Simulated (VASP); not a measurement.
# MgO (Periclase) (Fm-3m) in VASP: phonons with PBE

Aim: the phonons of MgO (Periclase) with PBE.

All numbers are computed with VASP 6.6.1; they aren't measurements. Logs are shortened: lines on timing, memory, paths and dates and some standing lists are left out, and cuts for length are marked.

## 1. The cell of the first run

Symmetry: Fm-3m, No. 225, cubic system. The conventional cell has a = 4.254 Å, b = 4.254 Å, c = 4.254 Å, α = 90.00°, β = 90.00°, γ = 90.00°. Mg (site symmetry m-3m) has 6 O at 2.13 Å as nearest neighbours. O (site symmetry m-3m) has 6 Mg at 2.13 Å as nearest neighbours.

## 2. Phonons, PBE (phonons at DFT PBE, scalar-relativistic, plane waves, PAW)

File INCAR:

```
SYSTEM = MgO
ALGO     = Normal         ! electronic algorithm
EDIFF    = 1E-8           ! SCF threshold, eV
ENCUT    = 520            ! plane-wave cutoff, eV
GGA      = PE             ! functional
IBRION   = 8              ! ionic algorithm
ISIF     = 2              ! what is computed and relaxed
ISMEAR   = 0              ! smearing method
LASPH    = .TRUE.         ! aspherical terms in the spheres
LCHARG   = .FALSE.        ! write CHGCAR
LEPSILON = .TRUE.         ! dielectric tensor by DFPT
LREAL    = .FALSE.        ! projectors in reciprocal space
LWAVE    = .FALSE.        ! write WAVECAR
NELM     = 80             ! most SCF steps
NSW      = 1              ! ionic steps
PREC     = Accurate       ! precision mode
SIGMA    = 0.01           ! smearing width, eV
```

File KPOINTS:

```
k-points
0
G
  8 8 8
  0 0 0
```

File POSCAR:

```
MgO
1.0
    0.0000000000      2.1272111814      2.1272111814
    2.1272111814      0.0000000000      2.1272111814
    2.1272111814      2.1272111814      0.0000000000
Mg O
1 1
Direct
    0.0000000000      0.0000000000      0.0000000000
    0.5000000000      0.5000000000      0.5000000000
```

Potentials or basis: VASP PAW PBE potentials, release 64 (Mg, O).

On the command line:

```sh
$ cat potpaw_PBE.64/Mg/POTCAR potpaw_PBE.64/O/POTCAR > POTCAR
$ mpirun -np 1 vasp_std > vasp.out
```

OUTCAR:

```text
SYSTEM = MgO
   EDIFF = 1E-8
   ENCUT = 520
   GGA = PE
   IBRION = 8
   ISIF = 2
   ISMEAR = 0
   LASPH = .TRUE.
   LEPSILON = .TRUE.
   LREAL = .FALSE.
   NELM = 80
   NSW = 1
   PREC = Accurate

 ion  position               nearest neighbor table
   1  0.000  0.000  0.000-   2 2.13   2 2.13   2 2.13   2 2.13   2 2.13   2 2.13
   2  0.500  0.500  0.500-   1 2.13   1 2.13   1 2.13   1 2.13   1 2.13   1 2.13

  LATTYP: Found a face centered cubic cell.
 ALAT       =     4.2544223628

  Lattice vectors:

 A1 = (   0.0000000000,   2.1272111814,   2.1272111814)
 A2 = (   2.1272111814,   0.0000000000,   2.1272111814)
 A3 = (   2.1272111814,   2.1272111814,   0.0000000000)

Analysis of symmetry for initial positions (statically):
=====================================================================
 Subroutine PRICEL returns:
 Original cell was already a primitive cell.

 Routine SETGRP: Setting up the symmetry group for a
 face centered cubic supercell.

 Subroutine GETGRP returns: Found 48 space group operations
 (whereof 48 operations were pure point group operations)
 out of a pool of 48 trial point group operations.

The static configuration has the point symmetry O_h .

Analysis of symmetry for dynamics (positions and initial velocities):
=====================================================================
 Subroutine PRICEL returns:
 Original cell was already a primitive cell.

 Routine SETGRP: Setting up the symmetry group for a
 face centered cubic supercell.

 Subroutine GETGRP returns: Found 48 space group operations
 (whereof 48 operations were pure point group operations)
 out of a pool of 48 trial point group operations.

The dynamic configuration has the point symmetry O_h .

 Subroutine INISYM returns: Found 48 space group operations
 (whereof 48 operations are pure point group operations),
 and found     1 'primitive' translations

----------------------------------------------------------------------------------------

                                     Primitive cell

  volume of cell :      19.2514

  direct lattice vectors                    reciprocal lattice vectors
     0.000000000  2.127211181  2.127211181    -0.235049535  0.235049535  0.235049535
     2.127211181  0.000000000  2.127211181     0.235049535 -0.235049535  0.235049535
     2.127211181  2.127211181  0.000000000     0.235049535  0.235049535 -0.235049535

  length of vectors
     3.008330903  3.008330903  3.008330903     0.407117738  0.407117738  0.407117738

  position of ions in fractional coordinates (direct lattice)
     0.000000000  0.000000000  0.000000000
     0.500000000  0.500000000  0.500000000

  ion indices of the primitive-cell ions
   primitive index   ion index
                 1           1
                 2           2

----------------------------------------------------------------------------------------

 KPOINTS: k-points

Automatic generation of k-mesh.
 Grid dimensions read from file:
 generate k-points for:    8    8    8

 Generating k-lattice:
[... 414 lines left out ...]

 Free energy of the ion-electron system (eV)
  ---------------------------------------------------
  ---------------------------------------------------
  free energy    TOTEN  =        -0.12770595 eV

  energy without entropy =       -0.12770595

------------------------ aborting loop because EDIFF is reached ----------------------------------------

--------------------------------------- Ionic step        2  -------------------------------------------

------------------------ aborting loop because EDIFF is reached ----------------------------------------

--------------------------------------- Ionic step        3  -------------------------------------------

------------------------ aborting loop because EDIFF is reached ----------------------------------------

 PIEZOELECTRIC TENSOR FIELD DIRECTION 3  (e Angst)
 -----------------------------------------------------------------------------
    -0.00012  0.00000 -0.00000           ( -0.00001  0.00000  0.00000)
     0.00000 -0.00012  0.00000           (  0.00000 -0.00001  0.00000)
     0.00000  0.00000 -0.00020           (  0.00000  0.00000 -0.00001)

 PIEZOELECTRIC TENSOR FIELD DIRECTION 3  (C/m^2)
 -----------------------------------------------------------------------------
    -0.00010  0.00000 -0.00000
     0.00000 -0.00010  0.00000
     0.00000  0.00000 -0.00017

--------------------------------------- Ionic step        4  -------------------------------------------

------------------------ aborting loop because EDIFF is reached ----------------------------------------

[... ionic steps 5 to 6 ...]

--------------------------------------- Ionic step        7  -------------------------------------------

 Free energy of the ion-electron system (eV)
  ---------------------------------------------------
  ---------------------------------------------------
  free energy    TOTEN  =        -0.36012026 eV

  energy without entropy =       -0.36012026

------------------------ aborting loop because EDIFF is reached ----------------------------------------

 INTERNAL STRAIN TENSOR  FOR ION    2  DIRECTION 1   (eV/Angst):
 -----------------------------------------------------------------------------
    -0.00513  0.00000  0.00000
    -0.00000  0.00698  0.00000
     0.00000  0.00000  0.00698

 MACROSCOPIC STATIC DIELECTRIC TENSOR (including local field effects in DFT)
 ------------------------------------------------------
           3.174119    -0.000000    -0.000000
          -0.000000     3.174119    -0.000000
           0.000000     0.000000     3.174119
 ------------------------------------------------------

 PIEZOELECTRIC TENSOR (including local field effects)  for field in x, y, z        (e  Angst)
          XX          YY          ZZ          XY          YZ          ZX
  --------------------------------------------------------------------------------
  x     0.00000     0.00000     0.00000     0.00000     0.00000     0.00000
  y     0.00000     0.00000     0.00000     0.00000     0.00000     0.00000
  z     0.00000     0.00000     0.00000     0.00000     0.00000     0.00000

 PIEZOELECTRIC TENSOR (including local field effects)  for field in x, y, z        (C/m^2)
          XX          YY          ZZ          XY          YZ          ZX
  --------------------------------------------------------------------------------
  x     0.00000     0.00000     0.00000     0.00000     0.00000     0.00000
  y     0.00000     0.00000     0.00000     0.00000     0.00000     0.00000
  z     0.00000     0.00000     0.00000     0.00000     0.00000     0.00000

 BORN EFFECTIVE CHARGES (including local field effects) (in |e|, cummulative output)
 ---------------------------------------------------------------------------------
 ion    1
    1     1.98192    -0.00000     0.00000
    2     0.00000     1.98192     0.00000
    3     0.00000     0.00000     1.98192
 ion    2
    1    -1.98192     0.00000    -0.00000
    2    -0.00000    -1.98192    -0.00000
    3     0.00000    -0.00000    -1.98192

 INTERNAL STRAIN TENSOR FOR ION    2 for displacements in x,y,z  (eV/Angst):
          X           Y           Z          XY          YZ          ZX
  --------------------------------------------------------------------------------
  x     0.00000     0.00000     0.00000     0.00000     0.00000     0.00000
  y     0.00000     0.00000     0.00000     0.00000     0.00000     0.00000
  z     0.00000     0.00000     0.00000     0.00000     0.00000     0.00000

 SECOND DERIVATIVES (NOT SYMMETRIZED)
 ------------------------------------
               1X          1Y          1Z          2X          2Y          2Z
  1X    -4.779638    0.000000    0.000000    4.779638    0.000000    0.000000
  1Y     0.000000   -4.779638    0.000000    0.000000    4.779638    0.000000
  1Z     0.000000    0.000000   -4.779638    0.000000    0.000000    4.779638
  2X     4.797698    0.000000    0.000000   -4.797698    0.000000    0.000000
  2Y     0.000000    4.797698    0.000000    0.000000   -4.797698    0.000000
  2Z     0.000000    0.000000    4.797698    0.000000    0.000000   -4.797698

 Eigenvectors and eigenvalues of the dynamical matrix
 ----------------------------------------------------

   1 f  =   11.015756 THz    69.214035 2PiTHz  367.446064 cm-1    45.557485 meV
             X         Y         Z           dx          dy          dz
      0.000000  0.000000  0.000000     0.000000    0.629342    0.000000
      2.127211  2.127211  2.127211     0.000000   -0.777129    0.000000
[... 21 lines left out ...]
   6 f/i=    0.010159 THz     0.063833 2PiTHz    0.338878 cm-1     0.042015 meV
             X         Y         Z           dx          dy          dz
      0.000000  0.000000  0.000000     0.000000    0.000000    0.777129
      2.127211  2.127211  2.127211     0.000000    0.000000    0.629342

--------------------------------------------------------------------------------------------------------

 MACROSCOPIC STATIC DIELECTRIC TENSOR IONIC CONTRIBUTION
 ------------------------------------------------------
           7.710143    -0.000000     0.000000
          -0.000000     7.710143     0.000000
           0.000000     0.000000     7.710143
 ------------------------------------------------------

 ELASTIC MODULI CONTR FROM IONIC RELAXATION (kBar)
 Direction    XX          YY          ZZ          XY          YZ          ZX
 --------------------------------------------------------------------------------
 XX           0.0000      0.0000      0.0000      0.0000      0.0000      0.0000
 YY           0.0000      0.0000      0.0000      0.0000      0.0000      0.0000
 ZZ           0.0000      0.0000      0.0000      0.0000      0.0000      0.0000
 XY           0.0000      0.0000      0.0000      0.0000      0.0000      0.0000
 YZ           0.0000      0.0000      0.0000      0.0000      0.0000      0.0000
 ZX           0.0000      0.0000      0.0000      0.0000      0.0000      0.0000
 --------------------------------------------------------------------------------

 PIEZOELECTRIC TENSOR IONIC CONTR  for field in x, y, z        (C/m^2)
          XX          YY          ZZ          XY          YZ          ZX
  --------------------------------------------------------------------------------
  x     0.00000     0.00000     0.00000     0.00000     0.00000     0.00000
  y     0.00000     0.00000     0.00000     0.00000     0.00000     0.00000
  z     0.00000     0.00000     0.00000     0.00000     0.00000     0.00000
```

Wall time 40 s (1 thread of Intel Xeon 6975P-C (Granite Rapids), shared host); peak memory 0.16 GiB.

What came out:

* Electronic dielectric tensor (diagonal): 3.17
* Born charges (mean of the diagonal): Mg +1.98; O -1.98 e
* Highest phonon frequency at Γ, LO-TO splitting left out: 367 cm⁻¹

Phonon frequencies in cm⁻¹ (negative: imaginary):
```tsv
q point	frequencies
(0.000, 0.000, 0.000)	0 0 0 367 367 367
```

Electronic dielectric tensor:
```
3.17 0.00 0.00
0.00 3.17 0.00
0.00 0.00 3.17
```

Born effective charge tensors (e):
atom 1, Mg
```
1.98 0.00 0.00
0.00 1.98 0.00
0.00 0.00 1.98
```
atom 2, O
```
-1.98  0.00  0.00
 0.00 -1.98  0.00
 0.00  0.00 -1.98
```
